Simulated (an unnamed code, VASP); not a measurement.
## Hf13Ti32N32O26 (amorphous HfO2 against TiN(100), 7.4 A) in two plane-wave programs

Aim: how closely do two programs agree when they are given the same cell, functional and k mesh? Of the first pair: The structure shown is the start of the unnamed-code relaxation below; VASP solves that cell, so the two are compared at the walk's first step.

Calculated with the unnamed code; plane waves, with VASP 6.6.1 beside it; PBE.

## (1) Starting point

The cell holds 103 atoms: 32 Ti, 32 N, 13 Hf and 26 O. Cell: a = 8.500 Å, b = 8.500 Å, c = 15.306 Å, α = 90.0°, β = 90.0°, γ = 90.0°. It derives from TiN (4 planes of rocksalt TiN(100)). A slab of 4 planes of rocksalt TiN(100) (starting lattice constant a = 4.25 A), 8.50 x 8.50 A in plane. 39 atoms (13 Hf, 26 O) packed at random between the slab and its periodic image at 8.5 g/cm^3 (a layer of 7.4 A) and pushed apart as soft spheres. Langevin MD at fixed cell with the MACE-MP-0b2 small potential (Batatia et al., arXiv:2401.00096), steps of 2 fs: 0.84 ps at 3200 K with the crystal held, 3200 to 1100 K in 2.4 ps with the crystal held, 1100 to 300 K in 1.2 ps with its inner planes held; soft walls kept the melt out of the crystal while it was held. Then all atoms and the cell's height relaxed. The structure's axis is c.

## (2) the unnamed code: relaxation, PBE

The unnamed code runs on its default PAW (the set named soft_2) files.

The two programs are compared at the cell with which this relaxation starts, whose forces are those of its first step.

Contents of input.yaml:

```yaml
crystal:
  lattice:
    - [8.5, 0.0, 0.0]
    - [0.0, 8.5, 0.0]
    - [0.0, 0.0, 15.30616]
  atoms:
    - { symbol: Ti, position: [0.99753, 0.00182, 0.18013] }
    - { symbol: "N", position: [0.24799, 0.00256, 0.1844] }
    - { symbol: Ti, position: [0.00601, 0.26079, 0.04897] }
    - { symbol: "N", position: [0.25583, 0.25815, 0.04841] }
    - { symbol: Ti, position: [0.25243, 0.01156, 0.05155] }
    - { symbol: "N", position: [0.99285, 0.01114, 0.03827] }
    - { symbol: Ti, position: [0.2525, 0.25312, 0.18401] }
    - { symbol: "N", position: [0.00072, 0.25376, 0.18032] }
    - { symbol: Ti, position: [0.99316, 0.00411, 0.45021] }
    - { symbol: "N", position: [0.23726, 0.99191, 0.46733] }
    - { symbol: Ti, position: [0.99928, 0.25234, 0.3162] }
    - { symbol: "N", position: [0.24828, 0.24889, 0.32281] }
    - { symbol: Ti, position: [0.24654, 0.99773, 0.32393] }
    - { symbol: "N", position: [0.99583, 0.99983, 0.319] }
    - { symbol: Ti, position: [0.23858, 0.2517, 0.45807] }
    - { symbol: "N", position: [0.99513, 0.25235, 0.45022] }
    - { symbol: Ti, position: [0.00137, 0.50516, 0.17659] }
    - { symbol: "N", position: [0.25063, 0.50371, 0.18026] }
    - { symbol: Ti, position: [0.00211, 0.75883, 0.04472] }
    - { symbol: "N", position: [0.25546, 0.76166, 0.03531] }
    - { symbol: Ti, position: [0.25697, 0.50621, 0.04661] }
    - { symbol: "N", position: [0.00617, 0.50905, 0.03207] }
    - { symbol: Ti, position: [0.24955, 0.75325, 0.17882] }
    - { symbol: "N", position: [0.00029, 0.75303, 0.17929] }
    - { symbol: Ti, position: [0.99386, 0.49285, 0.46908] }
    - { symbol: "N", position: [0.24382, 0.49464, 0.45762] }
    - { symbol: Ti, position: [0.99766, 0.74799, 0.31929] }
    - { symbol: "N", position: [0.24609, 0.74887, 0.32061] }
    - { symbol: Ti, position: [0.24585, 0.50024, 0.31912] }
    - { symbol: "N", position: [0.99717, 0.50059, 0.32032] }
    - { symbol: Ti, position: [0.2397, 0.73726, 0.45681] }
    - { symbol: "N", position: [0.99231, 0.74656, 0.45916] }
    - { symbol: Ti, position: [0.49876, 0.00235, 0.18543] }
    - { symbol: "N", position: [0.74819, 0.00152, 0.18251] }
    - { symbol: Ti, position: [0.50287, 0.24671, 0.0459] }
    - { symbol: "N", position: [0.75307, 0.25351, 0.04266] }
    - { symbol: Ti, position: [0.73993, 0.00223, 0.04836] }
    - { symbol: "N", position: [0.49716, 0.00252, 0.04573] }
    - { symbol: Ti, position: [0.74901, 0.25113, 0.18158] }
    - { symbol: "N", position: [0.50096, 0.25176, 0.18244] }
    - { symbol: Ti, position: [0.49153, 0.98664, 0.46127] }
    - { symbol: "N", position: [0.74562, 0.99519, 0.47076] }
    - { symbol: Ti, position: [0.49649, 0.24837, 0.32508] }
    - { symbol: "N", position: [0.74708, 0.24833, 0.31951] }
    - { symbol: Ti, position: [0.74506, 0.99673, 0.32417] }
    - { symbol: "N", position: [0.49602, 0.99832, 0.32536] }
    - { symbol: Ti, position: [0.75076, 0.25032, 0.44763] }
    - { symbol: "N", position: [0.5005, 0.2453, 0.46762] }
    - { symbol: Ti, position: [0.50013, 0.50039, 0.17928] }
    - { symbol: "N", position: [0.75055, 0.50166, 0.18006] }
    - { symbol: Ti, position: [0.50624, 0.75707, 0.04941] }
    - { symbol: "N", position: [0.75373, 0.75396, 0.04487] }
    - { symbol: Ti, position: [0.75507, 0.50175, 0.0463] }
    - { symbol: "N", position: [0.5057, 0.50107, 0.0347] }
    - { symbol: Ti, position: [0.75067, 0.75178, 0.18207] }
    - { symbol: "N", position: [0.49994, 0.7509, 0.18187] }
    - { symbol: Ti, position: [0.49394, 0.50321, 0.45753] }
    - { symbol: "N", position: [0.74559, 0.49226, 0.45757] }
    - { symbol: Ti, position: [0.49546, 0.74797, 0.31968] }
    - { symbol: "N", position: [0.74674, 0.74824, 0.32191] }
    - { symbol: Ti, position: [0.74836, 0.49979, 0.31826] }
    - { symbol: "N", position: [0.49697, 0.49814, 0.32117] }
    - { symbol: Ti, position: [0.74643, 0.73348, 0.45744] }
    - { symbol: "N", position: [0.49064, 0.7452, 0.45559] }
    - { symbol: Hf, position: [0.48798, 0.25693, 0.61322] }
    - { symbol: Hf, position: [0.74585, 0.74189, 0.83754] }
    - { symbol: Hf, position: [0.27814, 0.19892, 0.82856] }
    - { symbol: Hf, position: [0.97711, 0.25537, 0.68562] }
    - { symbol: Hf, position: [0.51539, 0.48976, 0.88793] }
    - { symbol: Hf, position: [0.62851, 0.10923, 0.79586] }
    - { symbol: Hf, position: [0.49312, 0.70624, 0.65727] }
    - { symbol: Hf, position: [0.20614, 0.97845, 0.61434] }
    - { symbol: Hf, position: [0.08878, 0.62701, 0.67987] }
    - { symbol: Hf, position: [0.29609, 0.80167, 0.87546] }
    - { symbol: Hf, position: [0.02077, 0.49943, 0.88058] }
    - { symbol: Hf, position: [0.9716, 0.03744, 0.89801] }
    - { symbol: Hf, position: [0.78827, 0.94869, 0.61351] }
    - { symbol: O, position: [0.42144, 0.98921, 0.81347] }
    - { symbol: O, position: [0.73877, 0.96903, 0.90178] }
    - { symbol: O, position: [0.21517, 0.0167, 0.91747] }
    - { symbol: O, position: [0.25569, 0.22418, 0.59083] }
    - { symbol: O, position: [0.46176, 0.97995, 0.605] }
    - { symbol: O, position: [0.45968, 0.27488, 0.74686] }
    - { symbol: O, position: [0.06379, 0.26699, 0.91225] }
    - { symbol: O, position: [0.99569, 0.83517, 0.65216] }
    - { symbol: O, position: [0.27752, 0.72002, 0.75148] }
    - { symbol: O, position: [0.01274, 0.77789, 0.90122] }
    - { symbol: O, position: [0.26543, 0.73405, 0.59119] }
    - { symbol: O, position: [0.69728, 0.73487, 0.58683] }
    - { symbol: O, position: [0.99357, 0.45516, 0.60234] }
    - { symbol: O, position: [0.14415, 0.08987, 0.73596] }
    - { symbol: O, position: [0.57785, 0.60184, 0.76951] }
    - { symbol: O, position: [0.91725, 0.61394, 0.77351] }
    - { symbol: O, position: [0.68669, 0.89181, 0.7353] }
    - { symbol: O, position: [0.71262, 0.17852, 0.65713] }
    - { symbol: O, position: [0.2669, 0.538, 0.90361] }
    - { symbol: O, position: [0.12575, 0.3985, 0.76316] }
    - { symbol: O, position: [0.51882, 0.73839, 0.9132] }
    - { symbol: O, position: [0.48716, 0.49242, 0.5965] }
    - { symbol: O, position: [0.76122, 0.51891, 0.90846] }
    - { symbol: O, position: [0.86258, 0.18075, 0.79853] }
    - { symbol: O, position: [0.49692, 0.25111, 0.90627] }
    - { symbol: O, position: [0.9837, 0.09242, 0.58613] }
kpoints:
  mp_grid: { grid: [2, 2, 1] }
hamiltonian:
  xc: pbe
scf:
  occupations: { method: fermi_dirac, width: 0.1 }
output:
  forces: true
relax:
  f_tol: 0.04
  max_steps: 250
  cell: { fix: [a, b, alpha, beta, gamma] }
```

Command:

```bash
$ dft run input.yaml --threads 4 --pin off --max-ram 15872MiB --backend cpu --events-out ev --progress --plain --runs-dir out
```

Numbers of over 12 decimals in the logs are rounded to 6 here.

What it wrote:

```text
Engine: dft, aarch64-unknown-linux-gnu
Pseudopotentials: kind: paw
Pseudopotential: Ti, paw, valence charge 12, recommended cutoff 420 eV (normal), Ti.paw
Pseudopotential: N, paw, valence charge 5, recommended cutoff 420 eV (normal), N.paw
Pseudopotential: Hf, paw, valence charge 26, recommended cutoff 420 eV (normal), Hf.paw
Pseudopotential: O, paw, valence charge 6, recommended cutoff 420 eV (normal), O.paw
Functional definition: PBE
  parameter kappa = 0.804
  parameter beta = 0.066725
  exchange = pbe_x(kappa = kappa, mu = beta*pi^2/3)
  correlation = pbe_c(beta = beta)
Crystal: 103 atoms, lattice volume = 1105.870 Å³
Basis set: ecut = 420 eV, 21659 PW (Γ), exchange–correlation on 120×120×216 points (8 copies of the dense FFT grid, shifted against one another)
Bands: 623, of which v1, the nominal top of the filled ones, is band 519 counted from 1 (518 counted from 0)
Symmetry: 1 space group operations
Space group: P1 (ITA 1), of the structure as read, at distance tolerance 1.0e-4 Å
k-points: 4
Non-local potential: Ti, projectors of the file, l = 0: 3, l = 1: 2, l = 2: 3, l = 3: 1
Non-local potential: N, projectors of the file, l = 0: 2, l = 1: 2, l = 2: 1
Non-local potential: Hf, projectors of the file, l = 0: 3, l = 1: 2, l = 2: 2, l = 3: 3
Non-local potential: O, projectors of the file, l = 0: 2, l = 1: 2, l = 2: 1
PAW form: soft (Blöchl's): semilocal exchange-correlation on the pseudo side does not see the compensation charge
PAW one-centre angular grid: Ti, 590 points (default); XC on 64 Gauss nodes
PAW one-centre angular grid: N, 110 points (default); XC on 64 Gauss nodes
PAW one-centre angular grid: Hf, 590 points (default); XC on 64 Gauss nodes
PAW one-centre angular grid: O, 110 points (default); XC on 64 Gauss nodes
Initial density: superposition of atomic densities (neutral atoms: chi_scale 0, normalization atom), corrected by the library's trained network
Initial wavefunctions: pseudopotential atomic-orbital guess
Functional: x = pbe(κ = 0.804, μ = 0.219515), c = pbe(β = 0.066725)
SCF iter   1: F=—  HF=-311574.863653 eV  |F-HF|=—  |Δ(HF+E_count)|=         —  Δρ=5.89e-3  dr2=7.53e-1  ethr=1.77e-3  ⟨swp⟩=4.0  Hψ=8620  notcnv=0
preconditioner: auto → LDOS  [metal: Δε(μ)=0.048 eV  Ē_g=17.885 eV  σ=0.100 eV  W_gap=0.12  n_scr=392 (ndim 8)  ℏωp=34.4 eV  f_vac=0.034  D(μ)=28.64/eV (n_scr^D=178)  β→1.0]
SCF iter   2: F=—  HF=-311574.866964 eV  |F-HF|=—  |Δ(HF+E_count)|=   3.31e-3  Δρ=5.25e-3  dr2=3.54e-1  ethr=7.25e-5  ⟨swp⟩=2.0  Hψ=4640  notcnv=0
SCF iter   3: F=—  HF=-311574.806066 eV  |F-HF|=—  |Δ(HF+E_count)|=   6.09e-2  Δρ=2.65e-3  dr2=7.40e-2  ethr=3.41e-5  ⟨swp⟩=2.0  Hψ=4318  notcnv=0
SCF iter   4: F=—  HF=-311574.789258 eV  |F-HF|=—  |Δ(HF+E_count)|=   1.68e-2  Δρ=4.50e-4  dr2=3.54e-3  ethr=7.13e-6  ⟨swp⟩=2.0  Hψ=3781  notcnv=0
SCF iter   5: F=—  HF=-311574.788989 eV  |F-HF|=—  |Δ(HF+E_count)|=   2.69e-4  Δρ=2.27e-4  dr2=6.53e-4  ethr=3.41e-7  ⟨swp⟩=2.0  Hψ=3901  notcnv=0
SCF iter   6: F=—  HF=-311574.788949 eV  |F-HF|=—  |Δ(HF+E_count)|=   4.03e-5  Δρ=7.72e-5  dr2=8.27e-5  ethr=6.29e-8  ⟨swp⟩=2.0  Hψ=3833  notcnv=0
SCF iter   7: F=—  HF=-311574.787954 eV  |F-HF|=—  |Δ(HF+E_count)|=   9.94e-4  Δρ=3.42e-5  dr2=1.32e-5  ethr=7.97e-9  ⟨swp⟩=2.0  Hψ=4593  notcnv=0
SCF iter   8: F=—  HF=-311574.787957 eV  |F-HF|=—  |Δ(HF+E_count)|=   2.94e-6  Δρ=1.53e-5  dr2=2.91e-6  ethr=1.27e-9  ⟨swp⟩=2.0  Hψ=3956  notcnv=0
SCF iter   9: F=—  HF=-311574.787958 eV  |F-HF|=—  |Δ(HF+E_count)|=   1.02e-6  Δρ=5.90e-6  dr2=6.05e-7  ethr=2.81e-10  ⟨swp⟩=2.0  Hψ=4074  notcnv=0
SCF iter  10: F=—  HF=-311574.787958 eV  |F-HF|=—  |Δ(HF+E_count)|=   6.22e-8  Δρ=2.79e-6  dr2=1.42e-7  ethr=5.83e-11  ⟨swp⟩=2.0  Hψ=3959  notcnv=0
SCF iter  11: F=-311574.787958 eV  HF=-311574.787959 eV  |F-HF|=1.11e-8  |Δ(HF+E_count)|=   1.31e-8  Δρ=1.18e-6  dr2=2.04e-8  ethr=9.63e-12  ⟨swp⟩=4.0  Hψ=7743  notcnv=0
SCF 1 converged in 11 iterations: F = -311574.787958 eV  dr2 = 2.04e-8
  greatest PAW one-centre occupation: 0.999 electrons in one spin orbital (limit 2), on the Ti atom at site 30 (counted from 0), in its partial waves of l = 0
relax step   1: F+E_penalty+E_count = -311574.78795850 eV  Δ(F+E_penalty+E_count) = +0.000e0 eV  max|allowed force component| = 1.688e0 eV/Å  Δτ_max = 0.0000 Å  P = -1.050 GPa  Ω = 1105.870 Å³  fix = [a, b, alpha, beta, gamma]  reactions: a -2.160, b -1.470 GPa; alpha -2.138, beta -1.931, gamma -0.951 GPa/rad  (11 SCF iters, dr2 threshold 1.00e-7 eV, accepted)
Crystal: 103 atoms, lattice volume = 1103.751 Å³
Basis set: ecut = 420 eV, 21627 PW (Γ), exchange–correlation on 120×120×216 points (8 copies of the dense FFT grid, shifted against one another)
Initial density: handed on by an earlier stage of this run
Initial wavefunctions: those handed on with the density
iter 1 solved again at ethr=1.58e-4 eV; its pass at ethr=3.10e-3 eV (dr2=1.64e0 eV) is discarded
[...]
cell:  # Å, volume = 1106.6475 Å³
    - [8.5, 0, 0]
    - [0, 8.5, 0]
    - [0, 0, 15.316921]
  atoms:
    - { symbol: Ti, position: [0.996356, 0.00367772, 0.181110] }
    - { symbol: N, position: [0.248515, 0.00229996, 0.184081] }
    - { symbol: Ti, position: [0.00726894, 0.263040, 0.049554] }
    - { symbol: N, position: [0.256101, 0.256813, 0.049984] }
    - { symbol: Ti, position: [0.256806, 0.011023, 0.051115] }
    - { symbol: N, position: [0.992504, 0.010945, 0.039859] }
    - { symbol: Ti, position: [0.252032, 0.253071, 0.185807] }
    - { symbol: N, position: [0.00067015, 0.253574, 0.180929] }
    - { symbol: Ti, position: [0.993324, 0.00351679, 0.451271] }
    - { symbol: N, position: [0.239247, 0.991414, 0.467199] }
    - { symbol: Ti, position: [1.001346, 0.250804, 0.315496] }
    - { symbol: N, position: [0.247386, 0.248237, 0.322938] }
    - { symbol: Ti, position: [0.245084, 0.996632, 0.322139] }
    - { symbol: N, position: [0.995687, 0.999081, 0.319050] }
    - { symbol: Ti, position: [0.238237, 0.255824, 0.457035] }
    - { symbol: N, position: [0.993949, 0.250740, 0.449504] }
    - { symbol: Ti, position: [0.000650841, 0.503795, 0.177829] }
    - { symbol: N, position: [0.250731, 0.503459, 0.179739] }
    - { symbol: Ti, position: [-0.00151968, 0.757987, 0.045236] }
    - { symbol: N, position: [0.253415, 0.761014, 0.035426] }
    - { symbol: Ti, position: [0.256770, 0.504438, 0.047482] }
    - { symbol: N, position: [0.00657616, 0.509983, 0.031214] }
    - { symbol: Ti, position: [0.249201, 0.753154, 0.181546] }
    - { symbol: N, position: [-0.000333222, 0.753277, 0.179445] }
    - { symbol: Ti, position: [0.993658, 0.493469, 0.459305] }
    - { symbol: N, position: [0.243445, 0.493551, 0.455665] }
    - { symbol: Ti, position: [0.996153, 0.748641, 0.318054] }
    - { symbol: N, position: [0.245497, 0.747835, 0.320233] }
    - { symbol: Ti, position: [0.246353, 0.498969, 0.315988] }
    - { symbol: N, position: [0.996916, 0.499460, 0.320017] }
    - { symbol: Ti, position: [0.239041, 0.732006, 0.455159] }
    - { symbol: N, position: [0.992625, 0.743920, 0.457960] }
    - { symbol: Ti, position: [0.498601, 0.00170646, 0.187417] }
    - { symbol: N, position: [0.747791, 0.00131906, 0.183353] }
    - { symbol: Ti, position: [0.502065, 0.244424, 0.047783] }
    - { symbol: N, position: [0.751979, 0.252799, 0.044451] }
    - { symbol: Ti, position: [0.736458, 0.00460218, 0.049719] }
    - { symbol: N, position: [0.497192, 0.00356578, 0.047057] }
    - { symbol: Ti, position: [0.749973, 0.251569, 0.183903] }
    - { symbol: N, position: [0.500199, 0.251298, 0.183450] }
    - { symbol: Ti, position: [0.488997, 0.981585, 0.459303] }
    - { symbol: N, position: [0.743788, 0.994740, 0.470467] }
    - { symbol: Ti, position: [0.494182, 0.246955, 0.323972] }
    - { symbol: N, position: [0.746867, 0.248475, 0.320860] }
    - { symbol: Ti, position: [0.745407, 0.994474, 0.322071] }
    - { symbol: N, position: [0.495718, 0.996774, 0.325547] }
    - { symbol: Ti, position: [0.753274, 0.254284, 0.447798] }
    - { symbol: N, position: [0.499005, 0.243044, 0.468115] }
    - { symbol: Ti, position: [0.500946, 0.500297, 0.180924] }
    - { symbol: N, position: [0.750585, 0.501818, 0.179983] }
    - { symbol: Ti, position: [0.505271, 0.761663, 0.050199] }
    - { symbol: N, position: [0.752779, 0.755140, 0.045849] }
    - { symbol: Ti, position: [0.754578, 0.500173, 0.047226] }
    - { symbol: N, position: [0.505779, 0.501012, 0.035516] }
    - { symbol: Ti, position: [0.749884, 0.751497, 0.184059] }
    - { symbol: N, position: [0.499148, 0.751202, 0.182204] }
    - { symbol: Ti, position: [0.493891, 0.500639, 0.455403] }
    - { symbol: N, position: [0.745694, 0.491988, 0.455866] }
    - { symbol: Ti, position: [0.495281, 0.747339, 0.318493] }
    - { symbol: N, position: [0.745896, 0.747353, 0.321898] }
    - { symbol: Ti, position: [0.747562, 0.500972, 0.315946] }
    - { symbol: N, position: [0.496684, 0.497340, 0.320348] }
    - { symbol: Ti, position: [0.746813, 0.731548, 0.456194] }
    - { symbol: N, position: [0.491330, 0.743009, 0.455515] }
    - { symbol: Hf, position: [0.485329, 0.256076, 0.608706] }
    - { symbol: Hf, position: [0.748097, 0.747004, 0.842306] }
    - { symbol: Hf, position: [0.278859, 0.200221, 0.825571] }
    - { symbol: Hf, position: [0.981193, 0.257217, 0.683201] }
    - { symbol: Hf, position: [0.516122, 0.489465, 0.892562] }
    - { symbol: Hf, position: [0.630747, 0.114266, 0.794933] }
    - { symbol: Hf, position: [0.493571, 0.702629, 0.655698] }
    - { symbol: Hf, position: [0.206558, 0.974725, 0.613231] }
    - { symbol: Hf, position: [0.087100, 0.624958, 0.678429] }
    - { symbol: Hf, position: [0.302133, 0.804439, 0.873767] }
    - { symbol: Hf, position: [0.019317, 0.498205, 0.882275] }
    - { symbol: Hf, position: [0.972005, 0.042821, 0.901480] }
    - { symbol: Hf, position: [0.785477, 0.949132, 0.613051] }
    - { symbol: O, position: [0.424120, 0.989031, 0.808972] }
    - { symbol: O, position: [0.737730, 0.977677, 0.902212] }
    - { symbol: O, position: [0.216270, 0.016128, 0.914407] }
    - { symbol: O, position: [0.250617, 0.224117, 0.596573] }
    - { symbol: O, position: [0.465782, 0.977376, 0.610626] }
    - { symbol: O, position: [0.460615, 0.275639, 0.745535] }
    - { symbol: O, position: [0.068114, 0.267832, 0.910691] }
    - { symbol: O, position: [0.995491, 0.832244, 0.650133] }
    - { symbol: O, position: [0.272539, 0.722621, 0.752167] }
    - { symbol: O, position: [-0.000223162, 0.782576, 0.898338] }
    - { symbol: O, position: [0.265561, 0.730898, 0.591829] }
    - { symbol: O, position: [0.698909, 0.732989, 0.590585] }
    - { symbol: O, position: [0.990378, 0.452915, 0.603511] }
    - { symbol: O, position: [0.140302, 0.083942, 0.739187] }
    - { symbol: O, position: [0.577641, 0.608005, 0.771248] }
    - { symbol: O, position: [0.917672, 0.611150, 0.773768] }
    - { symbol: O, position: [0.704617, 0.898357, 0.739979] }
    - { symbol: O, position: [0.715388, 0.182013, 0.654980] }
    - { symbol: O, position: [0.268546, 0.536161, 0.900360] }
    - { symbol: O, position: [0.130463, 0.396443, 0.762011] }
    - { symbol: O, position: [0.521528, 0.742104, 0.913137] }
    - { symbol: O, position: [0.485349, 0.492135, 0.597699] }
    - { symbol: O, position: [0.761552, 0.517824, 0.907208] }
    - { symbol: O, position: [0.860386, 0.195419, 0.800168] }
    - { symbol: O, position: [0.498577, 0.250817, 0.904517] }
    - { symbol: O, position: [0.984244, 0.087242, 0.587842] }
```

Elapsed: 17 min, on 4 threads of Arm Neoverse V1, shared host; peak memory 9.7 GiB.

In the SCF lines HF is the Harris–Foulkes energy and dr2 the Hartree energy of the density residual, in eV; the loop may stop once dr2 is under the threshold and the program's other checks hold. Hψ counts applications of the Hamiltonian.

[end of part 1 of 2]

[Lines on the potential files, build, host, timing and source positions are cut from VASP's logs without a mark.]

[Logs are printed without paths, hosts, clocks, repeated set-up lines and the standing remarks that a program may print on its own settings, such as how far it seeks lower states.]

[Hosts, paths, dates, database ids (printed as entryN), source tags and the programs' standing remarks are cut or masked in the printed files.]

[VASP runs that did not converge can be left out without a line of their own.]
